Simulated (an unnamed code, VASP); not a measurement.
# ZrO2 in two plane-wave programs, part 2 of 2

Wanted: the spread between two codes on one cell, functional and k mesh. The cell is taken from a series of runs on this material, whose earlier steps may have relaxed, scaled, displaced or heated it; both programs get it as it stands.

VASP 6.6.1 and the unnamed code.

So far: The starting structure; VASP: relaxation of cell and atoms, PBE with D4.

**3. The unnamed code: relaxation of cell and atoms, PBE with D4**

Level of this step: the unnamed code beside VASP: Kohn-Sham DFT, plane waves, PBE with D4 (unnamed code).

The unnamed code runs on its PAW soft_1 files.

The same cell, functional, mesh and smearing now go to the unnamed code, which takes its cutoff from its data sets.

The input, input.yaml:

```yaml
crystal:
  lattice:
    - [5.1477, 0.0, 0.0]
    - [0.0, 5.2096, 0.0]
    - [-0.8513662432, 0.0, 5.2477885323]
  atoms:
    - { symbol: Zr, position: [0.2753, 0.0399, 0.2091] }
    - { symbol: Zr, position: [0.7247, 0.5399, 0.2909] }
    - { symbol: Zr, position: [0.7247, 0.9601, 0.7909] }
    - { symbol: Zr, position: [0.2753, 0.4601, 0.7091] }
    - { symbol: O, position: [0.068, 0.329, 0.342] }
    - { symbol: O, position: [0.932, 0.829, 0.158] }
    - { symbol: O, position: [0.932, 0.671, 0.658] }
    - { symbol: O, position: [0.068, 0.171, 0.842] }
    - { symbol: O, position: [0.449, 0.7599, 0.478] }
    - { symbol: O, position: [0.551, 0.2599, 0.022] }
    - { symbol: O, position: [0.551, 0.2401, 0.522] }
    - { symbol: O, position: [0.449, 0.7401, 0.978] }
kpoints:
  mp_grid: { grid: [5, 5, 5] }
scf:
  occupations: { method: fermi_dirac, width: 0.05 }
hamiltonian:
  xc: pbe
  pseudopotentials: { kind: paw, paw: { folder: soft_1 } }
  dispersion: d4
relax:
  f_tol: 0.01
  max_steps: 60
  cell: { stress_tol: 0.02 }
output:
  forces: true
  stress: true
```

Command:

```
dft run input.yaml --threads 4 --pin off --max-ram 8192MiB --backend cpu --events-out ev --progress --plain --runs-dir out
```

Numbers of over 12 decimals in the logs are rounded to 6 here.

Log:

```text
Engine: dft, aarch64-unknown-linux-gnu
Pseudopotentials: kind: paw
Pseudopotential: Zr, paw, valence charge 12, recommended cutoff 420 eV (normal), soft_1/Zr.paw
Pseudopotential: O, paw, valence charge 6, recommended cutoff 420 eV (normal), soft_1/O.paw
Functional definition: PBE
  parameter kappa = 0.804
  parameter beta = 0.066725
  exchange = pbe_x(kappa = kappa, mu = beta*pi^2/3)
  correlation = pbe_c(beta = beta)
Crystal: 12 atoms, lattice volume = 140.732 Å³
Basis set: ecut = 420 eV, 2751 PW (Γ), exchange–correlation on 72×72×72 points (8 copies of the dense FFT grid, shifted against one another)
Bands: 60, of which v1, the nominal top of the filled ones, is band 48 counted from 1 (47 counted from 0)
Symmetry: 4 space group operations
Space group: P21/c (ITA 14), of the structure as read, at distance tolerance 5.2e-5 Å
k-points: 39 of 125
Non-local potential: Zr, projectors of the file, l = 0: 3, l = 1: 2, l = 2: 2, l = 3: 1
Non-local potential: O, projectors of the file, l = 0: 2, l = 1: 2, l = 2: 1
PAW form: soft (Blöchl's): semilocal exchange-correlation on the pseudo side does not see the compensation charge
PAW one-centre angular grid: Zr, 590 points (default); XC on 64 Gauss nodes
PAW one-centre angular grid: O, 110 points (default); XC on 64 Gauss nodes
Initial density: superposition of atomic densities (chi_scale 0.1, normalization cell, long waves kept (reshape's long-wave potential 0.02 eV rms))
Initial wavefunctions: pseudopotential atomic-orbital guess
Functional: x = pbe(κ = 0.804, μ = 0.219515), c = pbe(β = 0.066725)
SCF iter   1: F=—  HF=-21299.063571 eV  |F-HF|=—  |Δ(HF+E_count)|=         —  Δρ=5.68e-2  dr2=4.45e0  ethr=3.10e-3  ⟨swp⟩=5.1  Hψ=8944  notcnv=0
preconditioner: auto → Resta (q_TF=auto, 2.560 Å⁻¹)  ε∞=4.0  [insulator: Δε(μ)=3.742 eV  Ē_g=16.845 eV  σ=0.050 eV  W_gap=1.00  n_scr=34 (ndim 8)  ℏωp=29.4 eV  f_vac=0.000  D(μ)=0.00/eV (n_scr^D=0)  ε∞_Penn≈4.0]
SCF iter   2: F=—  HF=-21298.646335 eV  |F-HF|=—  |Δ(HF+E_count)|=   4.17e-1  Δρ=3.29e-2  dr2=1.23e0  ethr=3.10e-3  ⟨swp⟩=2.0  Hψ=3719  notcnv=0  defer=237
SCF iter   3: F=—  HF=-21298.632059 eV  |F-HF|=—  |Δ(HF+E_count)|=   1.43e-2  Δρ=1.57e-2  dr2=4.24e-1  ethr=1.28e-3  ⟨swp⟩=2.1  Hψ=3267  notcnv=0  defer=237
SCF iter   4: F=—  HF=-21298.586258 eV  |F-HF|=—  |Δ(HF+E_count)|=   4.58e-2  Δρ=3.51e-3  dr2=1.51e-2  ethr=4.41e-4  ⟨swp⟩=2.1  Hψ=3921  notcnv=0  defer=240
SCF iter   5: F=—  HF=-21298.600214 eV  |F-HF|=—  |Δ(HF+E_count)|=   1.40e-2  Δρ=2.37e-3  dr2=6.53e-3  ethr=1.57e-5  ⟨swp⟩=2.0  Hψ=3590  notcnv=0  defer=242
SCF iter   6: F=—  HF=-21298.599634 eV  |F-HF|=—  |Δ(HF+E_count)|=   5.80e-4  Δρ=5.44e-4  dr2=3.76e-4  ethr=6.80e-6  ⟨swp⟩=2.0  Hψ=3364  notcnv=0  defer=242
SCF iter   7: F=—  HF=-21298.600117 eV  |F-HF|=—  |Δ(HF+E_count)|=   4.83e-4  Δρ=1.12e-4  dr2=1.62e-5  ethr=3.91e-7  ⟨swp⟩=2.3  Hψ=3396  notcnv=0  defer=242
SCF iter   8: F=—  HF=-21298.600138 eV  |F-HF|=—  |Δ(HF+E_count)|=   2.14e-5  Δρ=2.19e-5  dr2=6.66e-7  ethr=1.69e-8  ⟨swp⟩=2.0  Hψ=3415  notcnv=0  defer=242
SCF iter   9: F=-21298.600140 eV  HF=-21298.600140 eV  |F-HF|=1.87e-8  |Δ(HF+E_count)|=   1.20e-6  Δρ=4.58e-6  dr2=2.69e-8  ethr=1.04e-10  ⟨swp⟩=5.0  Hψ=8806  notcnv=0
SCF 1 converged in 9 iterations: F = -21298.600140 eV  dr2 = 2.69e-8
  greatest PAW one-centre occupation: 0.997 electrons in one spin orbital (limit 2), on the Zr atom at site 3 (counted from 0), in its partial waves of l = 0
relax step   1: F+E_penalty+E_count = -21298.60013972 eV  Δ(F+E_penalty+E_count) = +0.000e0 eV  max|allowed force component| = 2.416e-1 eV/Å  Δτ_max = 0.0000 Å  P = +1.508 GPa  Ω = 140.732 Å³  (9 SCF iters, dr2 threshold 1.00e-7 eV, accepted)
[...]
relax step   6: F+E_penalty+E_count = -21298.62545760 eV  Δ(F+E_penalty+E_count) = +2.034e-5 eV  max|allowed force component| = 3.335e-3 eV/Å  Δτ_max = 0.0007 Å  P = -0.001 GPa  Ω = 141.665 Å³  energy of the carried Pulay correction = -2.231e-3 eV  (5 SCF iters, dr2 threshold 1.68e-8 eV, accepted)
[...]
relax step   7: F+E_penalty+E_count = -21298.62780478 eV  Δ(F+E_penalty+E_count) = -2.347e-3 eV  max|allowed force component| = 3.250e-3 eV/Å  Δτ_max = 0.0000 Å  P = +0.032 GPa  Ω = 141.665 Å³  stress off target by 5.28e-2 GPa  SCF on the basis re-selected at this cell (its energy is not comparable with the rows above)  (6 SCF iters)
[...]
relax step   8: F+E_penalty+E_count = -21298.62772484 eV  Δ(F+E_penalty+E_count) = +7.994e-5 eV  max|allowed force component| = 1.321e-3 eV/Å  Δτ_max = 0.0027 Å  P = +0.006 GPa  Ω = 141.703 Å³  energy of the carried Pulay correction = -9.037e-5 eV  (6 SCF iters, dr2 threshold 6.98e-9 eV, accepted)
[...]
relax step   9: F+E_penalty+E_count = -21298.62775970 eV  Δ(F+E_penalty+E_count) = -3.486e-5 eV  max|allowed force component| = 1.320e-3 eV/Å  Δτ_max = 0.0000 Å  P = +0.006 GPa  Ω = 141.703 Å³  stress off target by 1.56e-2 GPa  SCF on the basis re-selected at this cell (its energy is not comparable with the rows above)  (5 SCF iters)
basis re-selected at this cell: Δ(F+E_penalty+E_count) = -3.486e-5 eV, ΔP = +0.000 GPa vs the last step (what re-selecting the basis moved, of the pressure what is left beyond the Pulay correction that the steps carried, after the strain that the cell walked since its last selection, with what the two solves' SCF thresholds leave and, on support functions, any second-order correction that the steps lacked; it is no m [...]
SCF converged after 5 iterations
Free energy (F): -21298.627760 eV
Harris-Foulkes:  -21298.627760 eV  (|F-HF|=1.46e-11)
Internal energy: -21298.627760 eV  (E = F + TS)
E sigma→0 (E₀):  -21298.627760 eV
Fermi energy:    12.195331 eV
--- Per-component energies (eV) ---
  E_band       = -377.141751
  E_kinetic    = 2622.532931
  E_local      = -4990.657065  (includes V_loc(G=0)·N_el)
  E_nonlocal   = 705.657753
  E_hartree    = 1739.605132
  E_xc         = -1199.931180
  E_vxc        = -1472.921117  (∫ρ·V_xc dr)
  E_paw        = -13154.764093  (= ΣΔE_a)
  E_vpaw       = -720.970611  (= ΣTr[D̂ρ^β])
  E_aug_tail   = 0.006122  (compensation charges beyond the density's cutoff)
  E_ewald      = -7018.701036
  E_disp       = -2.376323  (pairwise vdW)
  E_smearing   = -0.000000  (= −TS)
  E_closure    = -0.000000  (closes the sum)
  Σ components = -21298.627760   (vs F -21298.627760, Δ=0.00e0)
--- Forces (eV/Å), atoms counted from 1 ---
  atom   1  Zr     0.00085844     0.00027721    -0.00040123
  atom   2  Zr    -0.00085844     0.00027721     0.00040123
  atom   3  Zr    -0.00085844    -0.00027721     0.00040123
  atom   4  Zr     0.00085844    -0.00027721    -0.00040123
  atom   5  O      0.00132033    -0.00056119     0.00025872
  atom   6  O     -0.00132033    -0.00056119    -0.00025872
  atom   7  O     -0.00132033     0.00056119    -0.00025872
  atom   8  O      0.00132033     0.00056119     0.00025872
  atom   9  O     -0.00002895    -0.00002264     0.00037233
  atom  10  O      0.00002895    -0.00002264    -0.00037233
  atom  11  O      0.00002895     0.00002264    -0.00037233
  atom  12  O     -0.00002895     0.00002264     0.00037233
  max |Σ_I F_I| component: 2.17e-19 eV/Å
--- Stress (GPa, compression-positive) ---
        0.008506       0.000000       0.005198
        0.000000      -0.001054       0.000000
        0.005198       0.000000       0.011769
  P = ⅓ Tr σ = 0.0064 GPa (0.064 kbar)
--- Relaxed structure (7 steps of the walk, 7 accepted, 2 SCFs on fresh bases) ---
  F+E_penalty+E_count = -21298.62775970 eV   max|allowed force component| = 1.320e-3 eV/Å   (the final SCF, on the basis selected at the relaxed cell)
  cell:  # Å, volume = 141.7029 Å³
    - [5.152987, 0.0, -0.012433]
    - [0.0, 5.228374, 0.0]
    - [-0.864915, 0.0, 5.261691]
  atoms:
    - { symbol: Zr, position: [0.276325, 0.042885, 0.209967] }
    - { symbol: Zr, position: [0.723675, 0.542885, 0.290033] }
    - { symbol: Zr, position: [0.723675, 0.957115, 0.790033] }
    - { symbol: Zr, position: [0.276325, 0.457115, 0.709967] }
    - { symbol: O, position: [0.068573, 0.333119, 0.343874] }
    - { symbol: O, position: [0.931427, 0.833119, 0.156126] }
    - { symbol: O, position: [0.931427, 0.666881, 0.656126] }
    - { symbol: O, position: [0.068573, 0.166881, 0.843874] }
    - { symbol: O, position: [0.449163, 0.757484, 0.477650] }
    - { symbol: O, position: [0.550837, 0.257484, 0.022350] }
    - { symbol: O, position: [0.550837, 0.242516, 0.522350] }
    - { symbol: O, position: [0.449163, 0.742516, 0.977650] }
```

Wall time 49 s (4 threads of Arm Neoverse V1, shared host); peak memory 0.65 GiB.

The column dr2 measures how far the density is from self-consistency, as an energy; F and HF (Harris–Foulkes) agree once it is small.

**4. Comparison**

Known differences besides the potentials themselves: the cutoff is 420 eV in the unnamed code and 600 eV in VASP; the unnamed code adds a Pulay correction to the stress that steers its cell, VASP none. Total energies have different zeros and are not compared.

Compared:

```
                                         quantity  unnamed   VASP  difference
                                      volume (Å³)  141.70  141.73     -0.02 %
edge a after relaxation, in the typed setting (Å)   5.153   5.152     +0.02 %
edge b after relaxation, in the typed setting (Å)   5.228   5.232     -0.07 %
edge c after relaxation, in the typed setting (Å)   5.332   5.330     +0.05 %
```

**5. What came out**

```
difference in edge b after relaxation, in the typed setting (relaxation of cell and atoms, PBE with D4) : -0.067 %
```

In words: The difference in edge b after relaxation, in the typed setting is -0.067 % (relaxation of cell and atoms, PBE with D4), within the 1.2 % picked in this series as the mark of a large difference, as far as the stopping tolerances let one tell. 2 further pairs of this series are not shown here. Such differences can come from data sets, numerical settings and the points named under the comparisons, not from the functional's error against experiment.

[Lines on the potential files, build, host, timing and source positions are cut from VASP's logs without a mark.]

[Logs are printed without paths, hosts, clocks, repeated set-up lines and the standing remarks that a program may print on its own settings, such as how far it seeks lower states.]

[Hosts, paths, dates, database ids (printed as entryN), source tags and the programs' standing remarks are cut or masked in the printed files.]

[VASP runs that did not converge can be left out without a line of their own.]
